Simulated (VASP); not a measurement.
# BaTiO3 (R3m) in VASP: single point with PBEsol

Aim: the single point of BaTiO3 with PBEsol.

Program: VASP 6.6.1. These are calculated values, not measurements. Logs are shortened: lines on timing, memory, paths and dates and some standing lists are left out, and cuts for length are marked.

## (1) The cell of the first run

Symmetry: R3m, No. 160, trigonal system. The conventional cell has a = 5.747 Å, b = 5.747 Å, c = 6.884 Å, α = 90.00°, β = 90.00°, γ = 120.00°. Within 3.6 Å of Ba (site symmetry 3m) lie 12 O at 2.76 to 2.91 Å and 8 Ti at 3.35 to 3.54 Å. Ti (site symmetry 3m) has 6 O at 1.87 to 2.17 Å within 2.5 Å. O (site symmetry m) has 2 Ti at 1.87 to 2.17 Å within 2.5 Å.

## (2) Single point, PBEsol

The input, INCAR:

```
PREC = Accurate
ENCUT = 520
EDIFF = 1E-6
ISMEAR = -1
SIGMA = 0.02
LREAL = Auto
LASPH = True
NELM = 60
ALGO = Normal
ISIF = 2
LWAVE = False
LCHARG = False
GGA = PS
NBANDS = 73
```

The input, KPOINTS:

```
Automatic mesh
0
Gamma
  6 6 4
```

The input, POSCAR:

```
BaTiO3
1.0
    5.7472573200      0.0000000000      0.0000000000
   -2.8736286600      4.9772708412      0.0000000000
    0.0000000000      0.0000000000      6.8843734915
Ba Ti O
3 3 9
Direct
    0.0000000000      0.0000000000      0.9959869730
    0.6666666667      0.3333333333      0.3293203063
    0.3333333333      0.6666666667      0.6626536396
    0.0000000000      0.0000000000      0.4829479789
    0.6666666667      0.3333333333      0.8162813122
    0.3333333333      0.6666666667      0.1496146456
    0.1629273453      0.3258546907      0.3467550272
    0.6741453093      0.8370726547      0.3467550272
    0.1629273453      0.8370726547      0.3467550272
    0.8295940120      0.6591880240      0.6800883605
    0.3408119760      0.1704059880      0.6800883605
    0.8295940120      0.1704059880      0.6800883605
    0.4962606787      0.9925213573      0.0134216938
    0.0074786427      0.5037393213      0.0134216938
    0.4962606787      0.5037393213      0.0134216938
```

Potentials or basis: VASP PAW PBE potentials, release 64 (Ba_sv, Ti_sv, O).

On the command line:

```console
cat potpaw_PBE.64/Ba_sv/POTCAR potpaw_PBE.64/Ti_sv/POTCAR potpaw_PBE.64/O/POTCAR > POTCAR
mpirun -np 1 vasp_std > vasp.out
```

OUTCAR:

```text
PREC = Accurate
   ENCUT = 520
   EDIFF = 1E-6
   ISMEAR = -1
   LREAL = Auto
   LASPH = True
   NELM = 60
   ISIF = 2
   GGA = PS

 ion  position               nearest neighbor table
   1  0.000  0.000  0.996-  10 2.76  11 2.76  12 2.76  14 2.88  13 2.88  15 2.88  15 2.88  14 2.88
                            13 2.88   9 2.91   7 2.91   8 2.91   4 3.35   6 3.48   6 3.48   6 3.48
   2  0.667  0.333  0.329-  13 2.76  14 2.76  15 2.76   8 2.88   7 2.88   9 2.88   9 2.88   8 2.88
                             7 2.88  12 2.91  10 2.91  11 2.91   5 3.35   4 3.48   4 3.48   4 3.48
   3  0.333  0.667  0.663-   7 2.76   9 2.76   8 2.76  11 2.88  10 2.88  12 2.88  12 2.88  11 2.88
                            10 2.88  13 2.91  14 2.91  15 2.91   6 3.35   5 3.48   5 3.48   5 3.48
   4  0.000  0.000  0.483-   9 1.87   7 1.87   8 1.87  10 2.17  11 2.17  12 2.17   1 3.35   2 3.48
                             2 3.48   2 3.48   1 3.53   3 3.54   3 3.54   3 3.54
   5  0.667  0.333  0.816-  12 1.87  10 1.87  11 1.87  13 2.17  14 2.17  15 2.17   2 3.35   3 3.48
                             3 3.48   3 3.48   2 3.53   1 3.54   1 3.54   1 3.54
   6  0.333  0.667  0.150-  13 1.87  14 1.87  15 1.87   7 2.17   9 2.17   8 2.17   3 3.35   1 3.48
                             1 3.48   1 3.48   3 3.53   2 3.54   2 3.54   2 3.54
   7  0.163  0.326  0.347-   4 1.87   6 2.17   3 2.76   2 2.88   2 2.88   1 2.91
   8  0.674  0.837  0.347-   4 1.87   6 2.17   3 2.76   2 2.88   2 2.88   1 2.91
   9  0.163  0.837  0.347-   4 1.87   6 2.17   3 2.76   2 2.88   2 2.88   1 2.91
  10  0.830  0.659  0.680-   5 1.87   4 2.17   1 2.76   3 2.88   3 2.88   2 2.91
  11  0.341  0.170  0.680-   5 1.87   4 2.17   1 2.76   3 2.88   3 2.88   2 2.91
  12  0.830  0.170  0.680-   5 1.87   4 2.17   1 2.76   3 2.88   3 2.88   2 2.91
  13  0.496  0.993  0.013-   6 1.87   5 2.17   2 2.76   1 2.88   1 2.88   3 2.91
  14  0.007  0.504  0.013-   6 1.87   5 2.17   2 2.76   1 2.88   1 2.88   3 2.91
  15  0.496  0.504  0.013-   6 1.87   5 2.17   2 2.76   1 2.88   1 2.88   3 2.91

  LATTYP: Found a hexagonal cell.
 ALAT       =     5.7472573200
 C/A-ratio  =     1.1978537080

  Lattice vectors:

 A1 = (   5.7472573200,   0.0000000000,   0.0000000000)
 A2 = (  -2.8736286600,   4.9772708412,   0.0000000000)
 A3 = (   0.0000000000,   0.0000000000,   6.8843734915)

Analysis of symmetry for initial positions (statically):
=====================================================================
 Subroutine PRICEL returns following result:

  LATTYP: Found a trigonal (rhomboedric) cell.
 ALAT       =     4.0344006642
 COS(alpha) =    -0.0146896608

  Lattice vectors:

 A1 = (  -2.8736286597,   1.6590902802,   2.2947911643)
 A2 = (   0.0000000003,  -3.3181805610,   2.2947911643)
 A3 = (   2.8736286594,   1.6590902807,   2.2947911629)

   3 primitive cells build up your supercell.

 Routine SETGRP: Setting up the symmetry group for a
 hexagonal supercell.

 Subroutine GETGRP returns: Found  6 space group operations
 (whereof  6 operations were pure point group operations)
 out of a pool of 24 trial point group operations.

The static configuration has the point symmetry C_3v.

Analysis of symmetry for dynamics (positions and initial velocities):
=====================================================================
 Subroutine PRICEL returns following result:

  LATTYP: Found a trigonal (rhomboedric) cell.
 ALAT       =     4.0344006642
 COS(alpha) =    -0.0146896608

  Lattice vectors:

 A1 = (  -2.8736286597,   1.6590902802,   2.2947911643)
 A2 = (   0.0000000003,  -3.3181805610,   2.2947911643)
 A3 = (   2.8736286594,   1.6590902807,   2.2947911629)

   3 primitive cells build up your supercell.

 Routine SETGRP: Setting up the symmetry group for a
 hexagonal supercell.

 Subroutine GETGRP returns: Found  6 space group operations
 (whereof  6 operations were pure point group operations)
 out of a pool of 24 trial point group operations.

The dynamic configuration has the point symmetry C_3v.

 Subroutine INISYM returns: Found  6 space group operations
 (whereof  6 operations are pure point group operations),
 and found     3 'primitive' translations

----------------------------------------------------------------------------------------

                                     Primitive cell

  volume of cell :      65.6440

  direct lattice vectors                    reciprocal lattice vectors
    -2.873628660  1.659090280  2.294791164    -0.173996037  0.100456659  0.145256500
     0.000000000 -3.318180561  2.294791164     0.000000000 -0.200913318  0.145256500
     2.873628659  1.659090281  2.294791163     0.173996038  0.100456659  0.145256500

  length of vectors
     4.034400664  4.034400665  4.034400663     0.247922593  0.247922593  0.247922593

  position of ions in fractional coordinates (direct lattice)
     0.995986973  0.995986973  0.995986973
     0.482947979  0.482947979  0.482947979
     0.509682373  0.020900337  0.509682373
     0.509682373  0.509682373  0.020900337
     0.020900337  0.509682373  0.509682373

  ion indices of the primitive-cell ions
   primitive index   ion index
                 1           1
                 2           4
                 3          10
                 4          11
                 5          12

----------------------------------------------------------------------------------------

 KPOINTS: Automatic mesh

Automatic generation of k-mesh.
 Grid dimensions read from file:
 generate k-points for:    6    6    4

 Generating k-lattice:

  Cartesian coordinates                     Fractional coordinates (reciprocal lattice)
     0.028999340  0.016742777  0.000000000     0.166666667  0.000000000  0.000000000
     0.000000000  0.033485553  0.000000000     0.000000000  0.166666667  0.000000000
     0.000000000  0.000000000  0.036314125     0.000000000  0.000000000  0.250000000

  Length of vectors
     0.033485553  0.033485553  0.036314125

  Shift w.r.t. Gamma in fractional coordinates (k-lattice)
     0.000000000  0.000000000  0.000000000

 Subroutine IBZKPT returns following result:
 ===========================================

 Found     24 irreducible k-points:

 Following reciprocal coordinates:
            Coordinates               Weight
  0.000000  0.000000  0.000000      1.000000
  0.166667  0.000000  0.000000      6.000000
  0.333333  0.000000  0.000000      6.000000
  0.500000  0.000000  0.000000      3.000000
  0.166667  0.166667  0.000000      6.000000
  0.333333  0.166667  0.000000     12.000000
[... 16 lines left out ...]
  0.333333  0.166667  0.500000     12.000000
  0.333333  0.333333  0.500000      2.000000
   k-points           NKPTS =     24   k-points in BZ     NKDIM =     24   number of bands    NBANDS=     73
   number of dos      NEDOS =    301   number of ions     NIONS =     15
   total plane-waves  NPLWV = 124416
   dimension x,y,z NGX =    48 NGY =   48 NGZ =   54
   dimension x,y,z NGXF=    96 NGYF=   96 NGZF=  108
   ions per type =               3   3   9
   NGX,Y,Z   is equivalent  to a cutoff of  13.88, 13.88, 13.04 a.u.
   NGXF,Y,Z  is equivalent  to a cutoff of  27.77, 27.77, 26.08 a.u.
 SYSTEM =  unknown system
   PREC   = accura    normal or accurate (medium, high low for compatibility)
   ISTART =      0    job   : 0-new  1-cont  2-samecut
   ICHARG =      2    charge: 1-file 2-atom 10-const
   ISPIN  =      1    spin polarized calculation?
   LNONCOLLINEAR =      F non collinear calculations
   LSORBIT =      F    spin-orbit coupling
   LASPH  =      T    aspherical Exc in radial PAW
   ENCUT  =  520.0 eV  38.22 Ry    6.18 a.u.  10.69 10.69 12.80*2*pi/ulx,y,z
   NELM   =     60;   NELMIN=  2; NELMDL= -5     # of ELM steps
   EDIFF  = 0.1E-05   stopping-criterion for ELM
   LREAL  =      T    real-space projection
   EDIFFG = 0.1E-04   stopping-criterion for IOM
   NSW    =      0    number of steps for IOM
   IBRION =     -1    ionic relax: 0-MD 1-quasi-New 2-CG
   NFREE  =      0    steps in history (QN), initial steepest desc. (CG)
   ISIF   =      2    stress and relaxation
   ISYM   =      2    0-nonsym 1-usesym 2-fastsym
   POTIM  = 0.5000    time-step for ionic-motion
   TEBEG  =    0.0;   TEEND  =   0.0 temperature during run
   PSTRESS=    0.0 pullay stress
   NELECT =     120.0000    total number of electrons
   NUPDOWN=      -1.0000    fix difference up-down
   EMIN   =  10.00;   EMAX   =-10.00  energy-range for DOS
   EFERMI =   0.00;   METHOD = LEGACY
   ISMEAR =    -1;   SIGMA  =   0.02  broadening in eV -4-tet -1-fermi 0-gaus
   EFERMI_NEDOS =   21; number of points for ismear=-14 and -15
   IALGO  =     38    algorithm
   IMIX   =      4    mixing-type and parameters
     AMIX     =   0.40;   BMIX     =  1.00
     AMIX_MAG =   1.60;   BMIX_MAG =  1.00
  volume/ion in A,a.u.               =      13.13        88.60
  Fermi-wavevector in a.u.,A,eV,Ry     =   1.387916  2.622781 26.209044  1.926310
  Thomas-Fermi vector in A             =   2.512092
   LORBIT       =      0    0 simple, 1 ext, 2 COOP (PROOUT), +10 PAW based schemes
   GGA     = PS    functional components
   LHFCALC =     F    Hartree Fock is set to
   AEXX    =    0.0000 exact exchange contribution
   IVDW    =     0    specifies the selected vdW correction
   LEPSILON=     F    determine dielectric tensor
   LRPA    =     F    only Hartree local field effects (RPA)
 non-spin polarized calculation
  energy-cutoff  :      520.00
  volume of cell :      196.93
 maximum number of plane-waves:      5342
 NGX is ok and might be reduce to    48
   NGX = 21   NGY = 21   NGZ = 25

 number of electron     119.9999992 magnetization

 Free energy of the ion-electron system (eV)
  ---------------------------------------------------
  ext. energy  EPLUGINS =         0.00000000
  ---------------------------------------------------
  free energy    TOTEN  =      -125.93661701 eV

  energy without entropy =     -125.93661701  energy(sigma->0) =     -125.93661701

 E-fermi :   3.8648     XC(G=0): -11.3714

 val. band max:        3.4744668682   @ k =   0.0000   0.0000   0.5000
 cond. band min:       5.8931941924   @ k =   0.0000   0.0000   0.0000
 fundamental gap:      2.4187273243
 Fermi energy:         3.8648465916

 k-point     1 :       0.0000    0.0000    0.0000
  band No.  band energies     occupation
      1     -52.5989      2.00000
      2     -52.5968      2.00000
      3     -52.5968      2.00000
      4     -29.0070      2.00000
      5     -29.0070      2.00000
      6     -28.9927      2.00000
[... 64 lines left out ...]
     71       7.9262      0.00000
     72       8.3871      0.00000

 k-point     2 :       0.1667    0.0000    0.0000
  band No.  band energies     occupation
      1     -52.5988      2.00000
      2     -52.5969      2.00000
      3     -52.5969      2.00000
      4     -29.0113      2.00000
      5     -29.0104      2.00000
      6     -28.9996      2.00000
[... 64 lines left out ...]
     71       8.2897      0.00000
     72       8.7135      0.00000

 k-point     3 :       0.3333    0.0000    0.0000
  band No.  band energies     occupation
      1     -52.5983      2.00000
      2     -52.5973      2.00000
      3     -52.5970      2.00000
      4     -29.0142      2.00000
      5     -29.0114      2.00000
      6     -29.0043      2.00000
[... 1564 lines left out ...]
     71       8.7197      0.00000
     72       9.4623      0.00000

 k-point    24 :       0.3333    0.3333    0.5000
  band No.  band energies     occupation
      1     -52.5975      2.00000
      2     -52.5975      2.00000
      3     -52.5975      2.00000
      4     -29.0135      2.00000
      5     -29.0135      2.00000
      6     -29.0135      2.00000
[... 64 lines left out ...]
     71       8.8115      0.00000
     72       8.8115      0.00000
 [bands above 72 left out]

------------------------ aborting loop because EDIFF is reached ----------------------------------------

  FORCE on cell =-STRESS in cart. coord.  units (eV):
  Direction    XX          YY          ZZ          XY          YZ          ZX
  --------------------------------------------------------------------------------------
  -------------------------------------------------------------------------------------
  Total       -5.1226633     -5.1226633      2.2158845      0.0000000     -0.0000000      0.0000000
  in kB      -41.6763860    -41.6763860     18.0277430      0.0000000     -0.0000000      0.0000000
  external PRESSURE =     -21.7750097 kB  Pullay stress =       0.0000000 kB

 VOLUME and BASIS-vectors are now :
 -----------------------------------------------------------------------------
  energy-cutoff  :      520.00
  volume of cell :      196.93
      direct lattice vectors                 reciprocal lattice vectors
     5.747257320  0.000000000  0.000000000     0.173996037  0.100456659  0.000000000
    -2.873628660  4.977270841  0.000000000     0.000000000  0.200913318  0.000000000
     0.000000000  0.000000000  6.884373491     0.000000000  0.000000000  0.145256500

 POSITION                                       TOTAL-FORCE (eV/Angst)
 -----------------------------------------------------------------------------------
      0.00000      0.00000      6.85675         0.000000      0.000000      0.039256
      2.87363      1.65909      2.26716         0.000000      0.000000      0.039256
     -0.00000      3.31818      4.56196         0.000000      0.000000      0.039256
      0.00000      0.00000      3.32479         0.000000      0.000000      0.077744
      2.87363      1.65909      5.61959         0.000000      0.000000      0.077744
     -0.00000      3.31818      1.03000         0.000000      0.000000      0.077744
     -0.00000      1.62187      2.38719         0.000000      0.022896     -0.039000
      1.46905      4.16634      2.38719        -0.019828     -0.011448     -0.039000
     -1.46905      4.16634      2.38719         0.019828     -0.011448     -0.039000
      2.87363      3.28096      4.68198         0.000000      0.022896     -0.039000
      1.46905      0.84816      4.68198        -0.019828     -0.011448     -0.039000
      4.27821      0.84816      4.68198         0.019828     -0.011448     -0.039000
      0.00000      4.94005      0.09240         0.000000      0.022896     -0.039000
     -1.40458      2.50725      0.09240        -0.019828     -0.011448     -0.039000
      1.40458      2.50725      0.09240         0.019828     -0.011448     -0.039000
 -----------------------------------------------------------------------------------
    total drift:                               -0.000003      0.000002      0.059857

  FREE ENERGIE OF THE ION-ELECTRON SYSTEM (eV)
  ---------------------------------------------------
  free  energy   TOTEN  =      -125.9366170053 eV

  energy  without entropy=     -125.9366170053  energy(sigma->0) =     -125.93661701
```

Run time: 8.1 min. Hardware: 1 thread of Intel Xeon 6975P-C (Granite Rapids), shared host; peak memory 0.46 GiB.

Results:

```
Free energy            : -125.9366 eV
Pressure               : -2.2 GPa
Largest force          : 0.078 eV/Å
Band gap on the k mesh : 2.42 eV
```

Forces on the atoms (eV/Å):
```
Ba   0.000  0.000  0.039
Ba   0.000  0.000  0.039
Ba   0.000  0.000  0.039
Ti   0.000  0.000  0.078
Ti   0.000  0.000  0.078
Ti   0.000  0.000  0.078
O    0.000  0.023 -0.039
O   -0.020 -0.011 -0.039
O    0.020 -0.011 -0.039
O    0.000  0.023 -0.039
O   -0.020 -0.011 -0.039
O    0.020 -0.011 -0.039
O    0.000  0.023 -0.039
O   -0.020 -0.011 -0.039
O    0.020 -0.011 -0.039
```

Caveat: the PAW data sets were made with another functional, which shifts forces and pressure a little; spin-orbit coupling is left out, which moves the levels of the heavy elements. Expect the measured gap to be larger: semilocal functionals such as PBEsol lack the derivative discontinuity.
